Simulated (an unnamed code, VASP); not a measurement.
**Cross-check of HgS (Metacinnabar) between VASP and the unnamed code**

Wanted: the spread between two codes on one cell, functional and k mesh.

Method: plane waves, with VASP 6.6.1 beside it; band structure at HSE06, spin-orbit coupling, in the unnamed code.

## 1. The structure

Symmetry: F-43m, No. 216, cubic system. The conventional cell has a = 5.852 Å, b = 5.852 Å, c = 5.852 Å, α = 90.00°, β = 90.00°, γ = 90.00°. Nearest to Hg lie 4 S at 2.53 Å. Nearest to S lie 4 Hg at 2.53 Å. Farther neighbours and most contacts between anions are not listed.

Structure file:

```cif
data_structure
_symmetry_space_group_name_H-M 'F-43m'
_symmetry_Int_Tables_number 216
_cell_length_a 5.8517
_cell_length_b 5.8517
_cell_length_c 5.8517
_cell_angle_alpha 90.000
_cell_angle_beta 90.000
_cell_angle_gamma 90.000
_cell_volume 200.38
loop_
_atom_site_label
_atom_site_type_symbol
_atom_site_symmetry_multiplicity
_atom_site_Wyckoff_symbol
_atom_site_fract_x
_atom_site_fract_y
_atom_site_fract_z
_atom_site_occupancy
Hg1 Hg 4 a 0.00000 0.00000 0.00000 1
S1 S 4 c 0.25000 0.25000 0.25000 1
```

## 2. VASP: band structure, HSE06, spin-orbit coupling

Levels along a path test the potential and the projectors away from the mesh points.

Lines of VASP's logs that name or quote its potential files are left out.

The input, INCAR:

```
SYSTEM = HgS
PREC = Accurate
ENCUT = 350
EDIFF = 1E-06
NELM = 100
ISMEAR = 0
SIGMA = 0.03
LREAL = .FALSE.
ALGO = Normal
LHFCALC = .TRUE.
AEXX = 0.25
GGA = PE
HFSCREEN = 0.2
LASPH = .TRUE.
LNONCOLLINEAR = .TRUE.
MAGMOM = 0 0 0 0 0 0
NBANDS = 30
GGA_COMPAT = .FALSE.
LSORBIT = .TRUE.
PRECFOCK = Fast
LORBIT = 11
LWAVE = .FALSE.
LCHARG = .FALSE.
KPAR = 4
```

The input, POSCAR:

```
HgS
1.0
    0.0000000000      2.9258500000      2.9258500000
    2.9258500000      0.0000000000      2.9258500000
    2.9258500000      2.9258500000      0.0000000000
Hg S
1 1
Direct
    0.0000000000      0.0000000000      0.0000000000
    0.7500000000      0.7500000000      0.7500000000
```

The input, KPOINTS:

```
Automatic mesh
0
Gamma
4 4 4
0 0 0
```

The input, KPOINTS_OPT:

```
Line mode
10
Line-mode
Reciprocal
  0.00000000   0.00000000   0.00000000 GAMMA
  0.50000000   0.00000000   0.50000000 X

  0.50000000   0.00000000   0.50000000 X
  0.50000000   0.25000000   0.75000000 W

  0.50000000   0.25000000   0.75000000 W
  0.37500000   0.37500000   0.75000000 K

  0.37500000   0.37500000   0.75000000 K
  0.00000000   0.00000000   0.00000000 GAMMA

  0.00000000   0.00000000   0.00000000 GAMMA
  0.50000000   0.50000000   0.50000000 L

  0.50000000   0.50000000   0.50000000 L
  0.62500000   0.25000000   0.62500000 U

  0.62500000   0.25000000   0.62500000 U
  0.50000000   0.25000000   0.75000000 W

  0.50000000   0.25000000   0.75000000 W
  0.50000000   0.50000000   0.50000000 L

  0.50000000   0.50000000   0.50000000 L
  0.37500000   0.37500000   0.75000000 K

  0.62500000   0.25000000   0.62500000 U
  0.50000000   0.00000000   0.50000000 X
```

Potentials, in the order of the species: Hg and S (PBE family, release 64).

Started as:

```
$ mpirun -np 4 vasp_ncl
```

Numbers of over 12 decimals in the logs are rounded to 6 here.

The log of the run:

```text
[banner, memory and clock lines left out]
running    4 mpi-ranks, on    1 nodes
 distrk:  each k-point on    1 cores,    4 groups
 distr:  one band on    1 cores,    1 groups

 POSCAR found type information on POSCAR HgS
 POSCAR found :  2 types and       2 ions
 LDA part: xc-table for (Slater+PW92), standard interpolation
 found WAVECAR, reading the header
 POSCAR, INCAR and KPOINTS ok, starting setup
 FFT: planning ... GRIDC
 FFT: planning ... GRID_SOFT
 FFT: planning ... GRID
 reading WAVECAR
 the WAVECAR file was read successfully
 initial charge from wavefunction
 entering main loop
       N       E                     dE             d eps       ncg     rms          rms(c)
DAV:   1    -0.612907703941E+01   -0.61291E+01   -0.96539E-01   618   0.127E+01    0.410E+00
DAV:   2    -0.612283721340E+01    0.62398E-02   -0.13329E-01   660   0.419E+00    0.209E+00
DAV:   3    -0.611494038614E+01    0.78968E-02   -0.18286E-02   678   0.153E+00    0.121E+00
DAV:   4    -0.611399535685E+01    0.94503E-03   -0.25876E-03   684   0.450E-01    0.741E-01
DAV:   5    -0.611389638446E+01    0.98972E-04   -0.34468E-04   690   0.144E-01    0.448E-01
DAV:   6    -0.611385981299E+01    0.36571E-04   -0.37103E-05   690   0.514E-02    0.262E-01
DAV:   7    -0.611384621156E+01    0.13601E-04   -0.12474E-05   666   0.274E-02    0.152E-01
DAV:   8    -0.611384457225E+01    0.16393E-05   -0.58373E-06   660   0.171E-02    0.893E-02
DAV:   9    -0.611384565670E+01   -0.10844E-05   -0.21661E-06   666   0.107E-02    0.537E-02
DAV:  10    -0.611384686737E+01   -0.12107E-05   -0.89794E-07   550   0.704E-03    0.326E-02
DAV:  11    -0.611384766801E+01   -0.80064E-06   -0.45992E-07   502   0.507E-03
   1 F= -.61138477E+01 E0= -.61138477E+01  d E =-.597360E-16  mag=    -0.0000     0.0000     0.0000
 Start KPOINTS_OPT (optional k-point list driver)
k-point batch [1-10\100]
       N       E                     dE             ncg
DAV:   1     0.409806691517E+03   -0.18402E+04      608
DAV:   2    -0.795899133286E+03   -0.12057E+04      690
DAV:   3    -0.868485462028E+03   -0.72586E+02      718
DAV:   4    -0.869700674166E+03   -0.12152E+01      702
DAV:   5    -0.869713908713E+03   -0.13235E-01      700
DAV:   6    -0.869714168970E+03   -0.26026E-03      690
DAV:   7    -0.869714176228E+03   -0.72581E-05      636
DAV:   8    -0.869714176511E+03   -0.28321E-06      556
[...]
k-point batch [91-100\100]
       N       E                     dE             ncg
DAV:   1     0.296896267941E+03   -0.45061E+04      600
DAV:   2    -0.872062494760E+03   -0.11690E+04      672
DAV:   3    -0.934833885733E+03   -0.62771E+02      748
DAV:   4    -0.935850923725E+03   -0.10170E+01      726
DAV:   5    -0.935860898634E+03   -0.99749E-02      758
DAV:   6    -0.935861049107E+03   -0.15047E-03      738
DAV:   7    -0.935861052113E+03   -0.30054E-05      724
DAV:   8    -0.935861052178E+03   -0.65616E-07      532
```

OUTCAR, selected parts (step 2):

```text
ion  position               nearest neighbor table
   1  0.000  0.000  0.000-   2 2.53   2 2.53   2 2.53   2 2.53
   2  0.750  0.750  0.750-   1 2.53   1 2.53   1 2.53   1 2.53

  LATTYP: Found a face centered cubic cell.
 ALAT       =     5.8517000000

 Subroutine GETGRP returns: Found 24 space group operations
 (whereof 24 operations were pure point group operations)

The static configuration has the point symmetry T_d .

 Found     10 irreducible k-points:

   k-points           NKPTS =     10   k-points in BZ     NKDIM =     64   number of bands    NBANDS=     30

   dimension x,y,z NGX =    28 NGY =   28 NGZ =   28
   dimension x,y,z NGXF=    56 NGYF=   56 NGZF=   56

   ENCUT  =  350.0 eV  25.72 Ry    5.07 a.u.   6.31  6.31  6.31*2*pi/ulx,y,z

   NELECT =      18.0000    total number of electrons

 k-points in reciprocal lattice and weights: Automatic mesh
   0.00000000  0.00000000  0.00000000       0.016
   0.25000000  0.00000000  0.00000000       0.062
  -0.25000000  0.00000000  0.00000000       0.062
   0.50000000  0.00000000  0.00000000       0.062
   0.25000000  0.25000000  0.00000000       0.094
   0.50000000  0.25000000  0.00000000       0.188
   0.50000000 -0.25000000  0.00000000       0.188
  -0.25000000  0.25000000  0.00000000       0.188
   0.50000000  0.50000000  0.00000000       0.047
  -0.25000000  0.50000000  0.25000000       0.094

  exchange ACFDT corr.  =         0.00000000  see jH, gK, PRB 81, 115126

 average (electrostatic) potential at core
       1 -35.3770       2 -85.6491

 E-fermi :   1.7767

 k-point     1 :       0.0000    0.0000    0.0000
  band No.  band energies     occupation
    ...
     14       1.5310      1.00000
     15       1.5311      1.00000
     16       1.5311      1.00000
     17       1.6148      1.00000
     18       1.6148      1.00000
     19       2.0285      0.00000
     20       2.0285      0.00000
     21       7.7235      0.00000
     22       7.7235      0.00000
     23       9.0262      0.00000
    ...

 k-point     2 :       0.2500    0.0000    0.0000
  band No.  band energies     occupation
    ...
     14      -1.5536      1.00000
     15       0.9104      1.00000
     16       1.0209      1.00000
     17       1.0209      1.00000
     18       1.0695      1.00000
     19       3.9059      0.00000
     20       3.9059      0.00000
     21       8.0607      0.00000
     22       8.0607      0.00000
     23       8.9872      0.00000
    ...

 k-point     3 :      -0.2500    0.0000    0.0000
  band No.  band energies     occupation
    ...
     14      -1.5536      1.00000
     15       0.9104      1.00000
     16       1.0209      1.00000
     17       1.0209      1.00000
     18       1.0695      1.00000
     19       3.9059      0.00000
     20       3.9059      0.00000
     21       8.0607      0.00000
     22       8.0607      0.00000
     23       8.9872      0.00000
    ...

  energy-cutoff  :      350.00
  volume of cell :       50.09
      direct lattice vectors                 reciprocal lattice vectors
     0.000000000  2.925850000  2.925850000    -0.170890510  0.170890510  0.170890510
     2.925850000  0.000000000  2.925850000     0.170890510 -0.170890510  0.170890510
     2.925850000  2.925850000  0.000000000     0.170890510  0.170890510 -0.170890510

 POSITION                                       TOTAL-FORCE (eV/Angst)
 -----------------------------------------------------------------------------------
      0.00000      0.00000      0.00000         0.000000     -0.000000      0.000000
      4.38877      4.38877      4.38877        -0.000000      0.000000     -0.000000
 -----------------------------------------------------------------------------------
    total drift:                               -0.000009     -0.000007     -0.000001

  FREE ENERGIE OF THE ION-ELECTRON SYSTEM (eV)
  ---------------------------------------------------
  free  energy   TOTEN  =        -6.1138476680 eV

  energy  without entropy=       -6.1138476680  energy(sigma->0) =       -6.11384767

 Spin-Orbit-Coupling matrix elements
 Ion:    1  E_soc:     -0.5490541
 Ion:    2  E_soc:     -0.0025104

 total charge
# of ion       s       p       d       tot
------------------------------------------
    1        0.626   0.439   9.444  10.509
    2        1.321   2.366   0.000   3.687
--------------------------------------------------
tot          1.947   2.806   9.444  14.197

 magnetization (x)
# of ion       s       p       d       tot
------------------------------------------
    1        0.000   0.000  -0.000  -0.000
    2        0.000   0.000   0.000   0.000
--------------------------------------------------
tot          0.000   0.000  -0.000   0.000

 magnetization (y)
# of ion       s       p       d       tot
------------------------------------------
    1        0.000   0.000   0.000   0.000
    2        0.000  -0.000   0.000  -0.000
--------------------------------------------------
tot          0.000   0.000   0.000   0.000

 magnetization (z)
# of ion       s       p       d       tot
------------------------------------------
    1       -0.000   0.000  -0.000   0.000
    2        0.000   0.000   0.000   0.000
--------------------------------------------------
tot          0.000   0.000  -0.000   0.000

[... 3 further parts left out ...]
```

The k-mesh is coarse for exact exchange; levels may shift by about 0.1 eV on a finer one.

[end of part 1 of 2]

[Lines on the potential files, build, host, timing and source positions are cut from VASP's logs without a mark.]

[Logs are printed without paths, hosts, clocks, repeated set-up lines and the standing remarks that a program may print on its own settings, such as how far it seeks lower states.]

[Hosts, paths, dates, database ids (printed as entryN), source tags and the programs' standing remarks are cut or masked in the printed files.]
